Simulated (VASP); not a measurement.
# OsRu (P-6m2) in VASP: single point with PBEsol

Aim: the single point of OsRu with PBEsol.

All numbers are computed with VASP 6.6.1; they aren't measurements. Logs are shortened: lines on timing, memory, paths and dates and some standing lists are left out, and cuts for length are marked.

### 1 The cell of the first run

Symmetry: P-6m2, No. 187, hexagonal system. Conventional cell: a = 2.727 Å, b = 2.727 Å, c = 4.300 Å, α = 90.00°, β = 90.00°, γ = 120.00°. Ru (site symmetry -6m2) has 6 Os at 2.66 Å and 6 Ru at 2.73 Å within 3.5 Å. Os (site symmetry -6m2) has 6 Ru at 2.66 Å and 6 Os at 2.73 Å within 3.5 Å.

### 2 Single point, PBEsol

Contents of INCAR:

```
SYSTEM = OsRu
  PREC = Accurate
  ENCUT = 600
  EDIFF = 1E-6
  ISMEAR = 0
  SIGMA = 0.05
  LREAL = .False.
  LASPH = .True.
  NELM = 120
  ALGO = Normal
  ISIF = 2
  LWAVE = .False.
  LCHARG = .True.
  GGA = PS
  LELF = .True.
  LVHAR = .True.
  NBANDS = 18
  GGA_COMPAT = .False.
```

Contents of KPOINTS:

```
Automatic mesh
0
Gamma
  18 18 10
  0 0 0
```

Contents of POSCAR:

```
OsRu
1.0
    2.7270104600      0.0000000000      0.0000000000
   -1.3635052300      2.3616603300      0.0000000000
    0.0000000000      0.0000000000      4.3003200600
Ru Os
1 1
Direct
    0.0000000000      0.0000000000      0.0000000000
    0.3333333300      0.6666666700      0.5000000000
```

Potentials or basis: VASP PAW PBE potentials, release 64 (Ru_pv, Os).

Run with:

```
$ cat potpaw_PBE.64/Ru_pv/POTCAR potpaw_PBE.64/Os/POTCAR > POTCAR
$ mpirun -np 1 vasp_std > vasp.out
```

OUTCAR:

```text
SYSTEM = OsRu
   PREC = Accurate
   ENCUT = 600
   EDIFF = 1E-6
   ISMEAR = 0
   LREAL = .False.
   LASPH = .True.
   NELM = 120
   ISIF = 2
   GGA = PS

 ion  position               nearest neighbor table
   1  0.000  0.000  0.000-   2 2.66   2 2.66   2 2.66   2 2.66   2 2.66   2 2.66
   2  0.333  0.667  0.500-   1 2.66   1 2.66   1 2.66   1 2.66   1 2.66   1 2.66

  LATTYP: Found a hexagonal cell.
 ALAT       =     2.7270104600
 C/A-ratio  =     1.5769356675

  Lattice vectors:

 A1 = (   2.7270104600,   0.0000000000,   0.0000000000)
 A2 = (  -1.3635052300,   2.3616603300,   0.0000000000)
 A3 = (   0.0000000000,   0.0000000000,   4.3003200600)

Analysis of symmetry for initial positions (statically):
=====================================================================
 Subroutine PRICEL returns:
 Original cell was already a primitive cell.

 Routine SETGRP: Setting up the symmetry group for a
 hexagonal supercell.

 Subroutine GETGRP returns: Found 12 space group operations
 (whereof 12 operations were pure point group operations)
 out of a pool of 24 trial point group operations.

The static configuration has the point symmetry D_3h.

Analysis of symmetry for dynamics (positions and initial velocities):
=====================================================================
 Subroutine PRICEL returns:
 Original cell was already a primitive cell.

 Routine SETGRP: Setting up the symmetry group for a
 hexagonal supercell.

 Subroutine GETGRP returns: Found 12 space group operations
 (whereof 12 operations were pure point group operations)
 out of a pool of 24 trial point group operations.

The dynamic configuration has the point symmetry D_3h.

 Subroutine INISYM returns: Found 12 space group operations
 (whereof 12 operations are pure point group operations),
 and found     1 'primitive' translations

----------------------------------------------------------------------------------------

                                     Primitive cell

  volume of cell :      27.6952

  direct lattice vectors                    reciprocal lattice vectors
     2.727010460  0.000000000  0.000000000     0.366701930  0.211715459  0.000000000
    -1.363505230  2.361660330  0.000000000     0.000000000  0.423430917  0.000000000
     0.000000000  0.000000000  4.300320060     0.000000000  0.000000000  0.232540831

  length of vectors
     2.727010460  2.727010456  4.300320060     0.423430917  0.423430917  0.232540831

  position of ions in fractional coordinates (direct lattice)
[... 78 lines left out ...]
   NELM   =    120;   NELMIN=  2; NELMDL= -5     # of ELM steps
   EDIFF  = 0.1E-05   stopping-criterion for ELM
   LREAL  =      F    real-space projection
   EDIFFG = 0.1E-04   stopping-criterion for IOM
   NSW    =      0    number of steps for IOM
   IBRION =     -1    ionic relax: 0-MD 1-quasi-New 2-CG
   NFREE  =      0    steps in history (QN), initial steepest desc. (CG)
   ISIF   =      2    stress and relaxation
   ISYM   =      2    0-nonsym 1-usesym 2-fastsym
   POTIM  = 0.5000    time-step for ionic-motion
   TEBEG  =    0.0;   TEEND  =   0.0 temperature during run
   PSTRESS=    0.0 pullay stress
   NELECT =      22.0000    total number of electrons
   NUPDOWN=      -1.0000    fix difference up-down
   EMIN   =  10.00;   EMAX   =-10.00  energy-range for DOS
   EFERMI =   0.00;   METHOD = LEGACY
   ISMEAR =     0;   SIGMA  =   0.05  broadening in eV -4-tet -1-fermi 0-gaus
   EFERMI_NEDOS =   21; number of points for ismear=-14 and -15
   IALGO  =     38    algorithm
   IMIX   =      4    mixing-type and parameters
     AMIX     =   0.40;   BMIX     =  1.00
     AMIX_MAG =   1.60;   BMIX_MAG =  1.00
  volume/ion in A,a.u.               =      13.85        93.45
  Fermi-wavevector in a.u.,A,eV,Ry     =   1.516168  2.865142 31.276611  2.298766
  Thomas-Fermi vector in A             =   2.625594
   LORBIT       =      0    0 simple, 1 ext, 2 COOP (PROOUT), +10 PAW based schemes
   GGA     = PS    functional components
   LHFCALC =     F    Hartree Fock is set to
   AEXX    =    0.0000 exact exchange contribution
   IVDW    =     0    specifies the selected vdW correction
   LEPSILON=     F    determine dielectric tensor
   LRPA    =     F    only Hartree local field effects (RPA)
 non-spin polarized calculation
 Gauss-broadening in eV      SIGMA  =   0.05
  energy-cutoff  :      600.00
  volume of cell :       27.70
 maximum number of plane-waves:       954
 NGX is ok and might be reduce to    24
   NGX = 11   NGY = 11   NGZ = 17

 number of electron      22.0000003 magnetization

 Free energy of the ion-electron system (eV)
  ---------------------------------------------------
  ext. energy  EPLUGINS =         0.00000000
  ---------------------------------------------------
  free energy    TOTEN  =       -22.41767446 eV

  energy without entropy =      -22.41488726  energy(sigma->0) =      -22.41628086

 E-fermi :  10.8662     XC(G=0): -14.1904

 val. band max:       10.8653187380   @ k =   0.3333   0.1667   0.3000
 cond. band min:      10.8705736151   @ k =   0.3889   0.2222   0.3000
 fundamental gap:      0.0052548770
 Fermi energy:        10.8661718532

 k-point     1 :       0.0000    0.0000    0.0000
  band No.  band energies     occupation
      1     -32.2534      2.00000
      2     -31.7941      2.00000
      3     -31.7941      2.00000
      4       1.1294      2.00000
      5       4.0940      2.00000
      6       8.0625      2.00000
[... 481 lines left out ...]
      5       5.0153      2.00000
      6       5.1802      2.00000
[... 10 lines left out ...]
     17      21.1053      0.00000
     18      22.2720      0.00000

 [... further k-points ...]

------------------------ aborting loop because EDIFF is reached ----------------------------------------

  FORCE on cell =-STRESS in cart. coord.  units (eV):
  Direction    XX          YY          ZZ          XY          YZ          ZX
  --------------------------------------------------------------------------------------
  -------------------------------------------------------------------------------------
  Total       -1.1746131     -1.1746131     -0.8806861      0.0000000     -0.0000000      0.0000000
  in kB      -67.9517113    -67.9517110    -50.9479501      0.0000000     -0.0000000      0.0000000
  external PRESSURE =     -62.2837908 kB  Pullay stress =       0.0000000 kB

 VOLUME and BASIS-vectors are now :
 -----------------------------------------------------------------------------
  energy-cutoff  :      600.00
  volume of cell :       27.70
      direct lattice vectors                 reciprocal lattice vectors
     2.727010460  0.000000000  0.000000000     0.366701930  0.211715459  0.000000000
    -1.363505230  2.361660330  0.000000000     0.000000000  0.423430917  0.000000000
     0.000000000  0.000000000  4.300320060     0.000000000  0.000000000  0.232540831

 POSITION                                       TOTAL-FORCE (eV/Angst)
 -----------------------------------------------------------------------------------
      0.00000      0.00000      0.00000        -0.000000      0.000000      0.000000
     -0.00000      1.57444      2.15016         0.000000     -0.000000      0.000000
 -----------------------------------------------------------------------------------
    total drift:                                0.000000     -0.000000      0.000000

  FREE ENERGIE OF THE ION-ELECTRON SYSTEM (eV)
  ---------------------------------------------------
  free  energy   TOTEN  =       -22.4176744609 eV

  energy  without entropy=      -22.4148872579  energy(sigma->0) =      -22.41628086
```

OSZICAR:

```text
N       E                     dE             d eps       ncg     rms          rms(c)
DAV:   1     0.202263890014E+03    0.20226E+03   -0.13330E+04  8000   0.139E+03
DAV:   2    -0.181381682045E+02   -0.22040E+03   -0.21204E+03  8174   0.411E+02
DAV:   3    -0.239887374547E+02   -0.58506E+01   -0.57571E+01  9994   0.684E+01
DAV:   4    -0.240364839327E+02   -0.47746E-01   -0.47627E-01  9870   0.626E+00
DAV:   5    -0.240369614869E+02   -0.47755E-03   -0.47703E-03 10126   0.549E-01    0.215E+01
DAV:   6    -0.226539824714E+02    0.13830E+01   -0.23764E+00  9798   0.135E+01    0.773E+00
DAV:   7    -0.224649415015E+02    0.18904E+00   -0.99313E-01  9030   0.789E+00    0.214E+00
DAV:   8    -0.224277822396E+02    0.37159E-01   -0.23068E-01 10166   0.365E+00    0.852E-01
DAV:   9    -0.224184318293E+02    0.93504E-02   -0.14799E-02  8760   0.107E+00    0.365E-01
DAV:  10    -0.224177030528E+02    0.72878E-03   -0.12351E-03  9438   0.363E-01    0.774E-02
DAV:  11    -0.224176745033E+02    0.28550E-04   -0.15993E-04  9724   0.827E-02    0.292E-02
DAV:  12    -0.224176762150E+02   -0.17117E-05   -0.10002E-05  9110   0.316E-02    0.131E-02
DAV:  13    -0.224176747475E+02    0.14675E-05   -0.21015E-06  5802   0.842E-03    0.275E-03
DAV:  14    -0.224176744609E+02    0.28656E-06   -0.45150E-07  4326   0.491E-03
   1 F= -.22417674E+02 E0= -.22416281E+02  d E =-.278720E-02
```

Run time: 2.2 min. Hardware: 1 thread of AMD EPYC 7R43 (Zen 3), shared host; peak memory 0.24 GiB.

Results:

| Property | Result |
| --- | --- |
| Free energy | -22.4177 eV |
| Pressure | -6.2 GPa |
| Band gap on the k mesh | zero (bands 11 and 12 overlap by 3.19 eV) |

Stress tensor (GPa, compression positive):
```
-6.80  0.00  0.00
 0.00 -6.80  0.00
 0.00  0.00 -5.09
```

Levels at points of the mesh, in eV from the Fermi level:
```
           k point  band 8  band 9  band 10  band 11  band 12  band 13  band 14  band 15
(0.00, 0.00, 0.00)   -2.55   -2.02    -2.02    -1.48    -1.48     0.66     1.48     1.48
(0.50, 0.00, 0.00)   -2.35   -2.27    -1.64     1.41     2.33     2.56     4.04     5.97
(0.00, 0.00, 0.50)   -3.09   -3.06    -2.87    -2.87     0.48     0.48     1.00     1.00
(0.50, 0.00, 0.50)   -1.25   -0.96     0.18     0.18     1.53     2.55     3.24     3.28
```

Caveat: the cell stands under tension; the PAW data sets were made with another functional, which shifts forces and pressure a little; spin-orbit coupling is left out, which moves the levels of the heavy elements.
